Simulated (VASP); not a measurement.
# ZrPbO3 (Pnma) in VASP: further runs

The runs below take ZrPbO3 through single point, with PBEsol.

Program: VASP 6.6.1. These are calculated values, not measurements. Logs are shortened: lines on timing, memory, paths and dates and some standing lists are left out, and cuts for length are marked.

## (1) The cell of the first run

It takes space group Pnma (No. 62, orthorhombic). Conventional cell: a = 5.542 Å, b = 7.897 Å, c = 5.598 Å, α = 90.00°, β = 90.00°, γ = 90.00°. Within 2.7 Å of Zr (site symmetry -1) lie 6 O at 2.02 to 2.03 Å. Within 3.1 Å of Pb (site symmetry m) lie 9 O at 2.38 to 2.98 Å. O (site symmetry m) has 2 Zr at 2.02 Å and 2 Pb at 2.38 to 2.65 Å within 2.7 Å. Within 3.0 Å of O (site symmetry 1) lie 2 Zr at 2.02 to 2.03 Å and 3 Pb at 2.38 to 2.76 Å and 8 O at 2.81 to 2.91 Å.

## (2) Single point, PBEsol (12.25 Å³/atom)

INCAR reads:

```
SYSTEM = ZrPbO3
PREC     = Accurate       ! precision mode
ENCUT    = 520            ! plane-wave cutoff, eV
EDIFF    = 1E-6           ! SCF threshold, eV
ISMEAR   = 0              ! smearing method
SIGMA    = 0.02           ! smearing width, eV
LREAL    = Auto         
LASPH    = .TRUE.         ! aspherical terms in the spheres
NELM     = 60             ! most SCF steps
ALGO     = Normal         ! electronic algorithm
ISIF     = 2              ! what is computed and relaxed
LWAVE    = .FALSE.        ! write WAVECAR
LCHARG   = .FALSE.        ! write CHGCAR
GGA      = PS             ! functional
NBANDS   = 104            ! bands
```

KPOINTS reads:

```
regular mesh
0
G
  4 4 4
  0 0 0
```

POSCAR reads:

```
ZrPbO3
1.0
    5.5415633908      0.0000000000      0.0000000000
    0.0000000000      7.8968300157      0.0000000000
    0.0000000000      0.0000000000      5.5979703188
Zr Pb O
4 4 12
Direct
    0.0000000000      0.0000000000      0.0000000000
    0.0000000000      0.5000000000      0.0000000000
    0.5000000000      0.0000000000      0.5000000000
    0.5000000000      0.5000000000      0.5000000000
    0.5265307829      0.2500000000      0.0047239905
    0.0265307829      0.2500000000      0.4952760095
    0.9734692171      0.7500000000      0.5047239905
    0.4734692171      0.7500000000      0.9952760095
    0.0035595927      0.7500000000      0.0802696660
    0.2947917570      0.0405687889      0.2056891226
    0.2947917570      0.4594312111      0.2056891226
    0.7947917570      0.0405687889      0.2943108774
    0.7947917570      0.4594312111      0.2943108774
    0.5035595927      0.7500000000      0.4197303340
    0.4964404073      0.2500000000      0.5802696660
    0.2052082430      0.5405687889      0.7056891226
    0.2052082430      0.9594312111      0.7056891226
    0.7052082430      0.5405687889      0.7943108774
    0.7052082430      0.9594312111      0.7943108774
    0.9964404073      0.2500000000      0.9197303340
```

Potentials or basis: VASP PAW PBE potentials, release 64 (Zr_sv, Pb_d, O).

Started as:

```sh
> cat potpaw_PBE.64/Zr_sv/POTCAR potpaw_PBE.64/Pb_d/POTCAR potpaw_PBE.64/O/POTCAR > POTCAR
> mpirun -np 1 vasp_std > vasp.out
```

OUTCAR:

```text
SYSTEM = ZrPbO3
   PREC = Accurate
   ENCUT = 520
   EDIFF = 1E-6
   ISMEAR = 0
   LREAL = Auto
   LASPH = .TRUE.
   NELM = 60
   ISIF = 2
   GGA = PS

 ion  position               nearest neighbor table
   1  0.000  0.000  0.000-  10 2.02  19 2.02   9 2.02  20 2.02  12 2.03  17 2.03   5 3.28   8 3.28
                             7 3.41   6 3.41   7 3.45   6 3.45   5 3.52   8 3.52
   2  0.000  0.500  0.000-  11 2.02  18 2.02   9 2.02  20 2.02  13 2.03  16 2.03   5 3.28   8 3.28
                             7 3.41   6 3.41   7 3.45   6 3.45   5 3.52   8 3.52
   3  0.500  0.000  0.500-  12 2.02  17 2.02  15 2.02  14 2.02  10 2.03  19 2.03   6 3.28   7 3.28
                             5 3.41   8 3.41   5 3.45   8 3.45   6 3.52   7 3.52
   4  0.500  0.500  0.500-  13 2.02  16 2.02  15 2.02  14 2.02  11 2.03  18 2.03   6 3.28   7 3.28
                             5 3.41   8 3.41   5 3.45   8 3.45   6 3.52   7 3.52
   5  0.527  0.250  0.005-  10 2.38  11 2.38  15 2.38  20 2.65  12 2.75  13 2.75  19 2.76  18 2.76
                            20 2.98   2 3.28   1 3.28   4 3.41   3 3.41   4 3.45   3 3.45   2 3.52
   6  0.027  0.250  0.495-  12 2.38  13 2.38  20 2.38  15 2.65  10 2.75  11 2.75  17 2.76  16 2.76
                            15 2.98   4 3.28   3 3.28   2 3.41   1 3.41   2 3.45   1 3.45   4 3.52
   7  0.973  0.750  0.505-  16 2.38  17 2.38   9 2.38  14 2.65  18 2.75  19 2.75  13 2.76  12 2.76
                            14 2.98   3 3.28   4 3.28   1 3.41   2 3.41   1 3.45   2 3.45   4 3.52
   8  0.473  0.750  0.995-  18 2.38  19 2.38  14 2.38   9 2.65  16 2.75  17 2.75  11 2.76  10 2.76
                             9 2.98   1 3.28   2 3.28   3 3.41   4 3.41   3 3.45   4 3.45   2 3.52
   9  0.004  0.750  0.080-   1 2.02   2 2.02   7 2.38   8 2.65   8 2.98
  10  0.295  0.041  0.206-   1 2.02   3 2.03   5 2.38   6 2.75   8 2.76
  11  0.295  0.459  0.206-   2 2.02   4 2.03   5 2.38   6 2.75   8 2.76
  12  0.795  0.041  0.294-   3 2.02   1 2.03   6 2.38   5 2.75   7 2.76
  13  0.795  0.459  0.294-   4 2.02   2 2.03   6 2.38   5 2.75   7 2.76
  14  0.504  0.750  0.420-   3 2.02   4 2.02   8 2.38   7 2.65   7 2.98
  15  0.496  0.250  0.580-   3 2.02   4 2.02   5 2.38   6 2.65   6 2.98
  16  0.205  0.541  0.706-   4 2.02   2 2.03   7 2.38   8 2.75   6 2.76
  17  0.205  0.959  0.706-   3 2.02   1 2.03   7 2.38   8 2.75   6 2.76
  18  0.705  0.541  0.794-   2 2.02   4 2.03   8 2.38   7 2.75   5 2.76
  19  0.705  0.959  0.794-   1 2.02   3 2.03   8 2.38   7 2.75   5 2.76
  20  0.996  0.250  0.920-   1 2.02   2 2.02   6 2.38   5 2.65   5 2.98

  LATTYP: Found a simple orthorhombic cell.
 ALAT       =     5.5415633908
 B/A-ratio  =     1.0101788835
 C/A-ratio  =     1.4250184395

  Lattice vectors:

 A1 = (  -5.5415633908,   0.0000000000,   0.0000000000)
 A2 = (   0.0000000000,   0.0000000000,   5.5979703188)
 A3 = (   0.0000000000,   7.8968300157,   0.0000000000)

Analysis of symmetry for initial positions (statically):
=====================================================================
 Subroutine PRICEL returns:
 Original cell was already a primitive cell.

 Routine SETGRP: Setting up the symmetry group for a
 simple orthorhombic supercell.
[... 175 lines left out ...]
   IMIX   =      4    mixing-type and parameters
     AMIX     =   0.40;   BMIX     =  1.00
     AMIX_MAG =   1.60;   BMIX_MAG =  1.00
  volume/ion in A,a.u.               =      12.25        82.66
  Fermi-wavevector in a.u.,A,eV,Ry     =   1.466247  2.770805 29.250900  2.149880
  Thomas-Fermi vector in A             =   2.582007
   LORBIT       =      0    0 simple, 1 ext, 2 COOP (PROOUT), +10 PAW based schemes
   GGA     = PS    functional components
   LHFCALC =     F    Hartree Fock is set to
   AEXX    =    0.0000 exact exchange contribution
   IVDW    =     0    specifies the selected vdW correction
   LEPSILON=     F    determine dielectric tensor
   LRPA    =     F    only Hartree local field effects (RPA)
 non-spin polarized calculation
 Gauss-broadening in eV      SIGMA  =   0.02
  energy-cutoff  :      520.00
  volume of cell :      244.97
 maximum number of plane-waves:      6622
 NGX is ok and might be reduce to    42
   NGX = 21   NGY = 29   NGZ = 21

 number of electron     175.9999991 magnetization

 Free energy of the ion-electron system (eV)
  ---------------------------------------------------
  ext. energy  EPLUGINS =         0.00000000
  ---------------------------------------------------
  free energy    TOTEN  =      -162.67249954 eV

  energy without entropy =     -162.67249954  energy(sigma->0) =     -162.67249954

 E-fermi :   8.2977     XC(G=0): -12.0755

 val. band max:        8.0559515133   @ k =   0.0000   0.0000   0.0000
 cond. band min:      10.3958547088   @ k =   0.0000   0.0000   0.0000
 fundamental gap:      2.3399031954
 Fermi energy:         8.2977470609

 k-point     1 :       0.0000    0.0000    0.0000
  band No.  band energies     occupation
      1     -39.6096      2.00000
      2     -39.6014      2.00000
      3     -39.5930      2.00000
      4     -39.5850      2.00000
      5     -18.4182      2.00000
      6     -18.3928      2.00000
[... 2461 lines left out ...]
     99      12.8148      0.00000
    100      12.8148      0.00000

 [... further k-points ...]

 [bands above 100 left out]

------------------------ aborting loop because EDIFF is reached ----------------------------------------

  FORCE on cell =-STRESS in cart. coord.  units (eV):
  Direction    XX          YY          ZZ          XY          YZ          ZX
  --------------------------------------------------------------------------------------
  -------------------------------------------------------------------------------------
  Total       42.8615068     43.1221429     43.0637714      0.0000000      0.0000000      0.0000000
  in kB      280.3253223    282.0299501    281.6481849      0.0000000      0.0000000      0.0000000
  external PRESSURE =     281.3344858 kB  Pullay stress =       0.0000000 kB

 VOLUME and BASIS-vectors are now :
 -----------------------------------------------------------------------------
  energy-cutoff  :      520.00
  volume of cell :      244.97
      direct lattice vectors                 reciprocal lattice vectors
     5.541563391  0.000000000  0.000000000     0.180454491  0.000000000  0.000000000
     0.000000000  7.896830016  0.000000000     0.000000000  0.126633092  0.000000000
     0.000000000  0.000000000  5.597970319     0.000000000  0.000000000  0.178636174

 POSITION                                       TOTAL-FORCE (eV/Angst)
 -----------------------------------------------------------------------------------
      0.00000      0.00000      0.00000         0.000000      0.000000     -0.000000
      0.00000      3.94842      0.00000         0.000000      0.000000     -0.000000
      2.77078      0.00000      2.79899         0.000000      0.000000     -0.000000
      2.77078      3.94842      2.79899         0.000000      0.000000     -0.000000
      2.91780      1.97421      0.02644         0.006630      0.000000      0.003301
      0.14702      1.97421      2.77254         0.006630      0.000000     -0.003301
[... 12 lines left out ...]
      3.90796      7.57647      4.44653        -0.002369     -0.002342      0.005198
      5.52184      1.97421      5.14862        -0.004509      0.000000     -0.011347
 -----------------------------------------------------------------------------------
    total drift:                                0.000000      0.000000      0.000000

  FREE ENERGIE OF THE ION-ELECTRON SYSTEM (eV)
  ---------------------------------------------------
  free  energy   TOTEN  =      -162.6724995387 eV

  energy  without entropy=     -162.6724995387  energy(sigma->0) =     -162.67249954
```

It took 23 min on 1 thread of Intel Xeon Platinum 8259CL at 2.50GHz (Skylake/Cascade Lake), shared host; peak memory 0.58 GiB.

What came out:

```yaml
Free_energy: -162.6725 eV
Pressure: 28.1 GPa
Largest_force: 0.012 eV/Å
Band_gap_on_the_k_mesh: 2.34 eV
```

Forces in eV/Å, atoms in the order of the input:
```
Zr   0.000  0.000  0.000
Zr   0.000  0.000  0.000
Zr   0.000  0.000  0.000
Zr   0.000  0.000  0.000
Pb   0.007  0.000  0.003
Pb   0.007  0.000 -0.003
Pb  -0.007  0.000  0.003
Pb  -0.007  0.000 -0.003
O    0.005  0.000  0.011
O    0.002  0.002 -0.005
O    0.002 -0.002 -0.005
O    0.002  0.002  0.005
O    0.002 -0.002  0.005
O    0.005  0.000 -0.011
O   -0.005  0.000  0.011
O   -0.002  0.002 -0.005
O   -0.002 -0.002 -0.005
O   -0.002  0.002  0.005
O   -0.002 -0.002  0.005
O   -0.005  0.000 -0.011
```

Stress tensor (GPa, compression positive):
```
28.03  0.00  0.00
 0.00 28.20  0.00
 0.00  0.00 28.16
```

Levels at points of the mesh, in eV from the valence-band top:
```
           k point  band 85  band 86  band 87  band 88  band 89  band 90  band 91  band 92
(0.00, 0.00, 0.00)    -1.32    -1.12    -1.03     0.00     2.34     2.86     2.90     3.02
(0.50, 0.00, 0.00)    -1.24    -1.24    -0.26    -0.26     3.49     3.49     3.65     3.65
(0.00, 0.50, 0.00)    -1.21    -1.21    -0.87    -0.87     2.87     2.87     3.74     3.74
(0.50, 0.50, 0.00)    -0.94    -0.94    -0.94    -0.94     3.00     3.00     3.00     3.00
(0.00, 0.00, 0.50)    -1.31    -1.31    -0.66    -0.66     3.64     3.64     3.86     3.86
(0.50, 0.00, 0.50)    -1.28    -1.28    -0.08    -0.08     2.79     2.79     2.89     2.89
(0.00, 0.50, 0.50)    -1.12    -1.12    -1.09    -1.09     3.13     3.13     3.21     3.21
(0.50, 0.50, 0.50)    -0.69    -0.69    -0.69    -0.69     3.36     3.36     3.36     3.36
```

Caveat: the cell stands under pressure; the PAW data sets were made with another functional, which shifts forces and pressure a little; spin-orbit coupling is left out, which moves the levels of the heavy elements.

(Continued in part 2 of 2.)
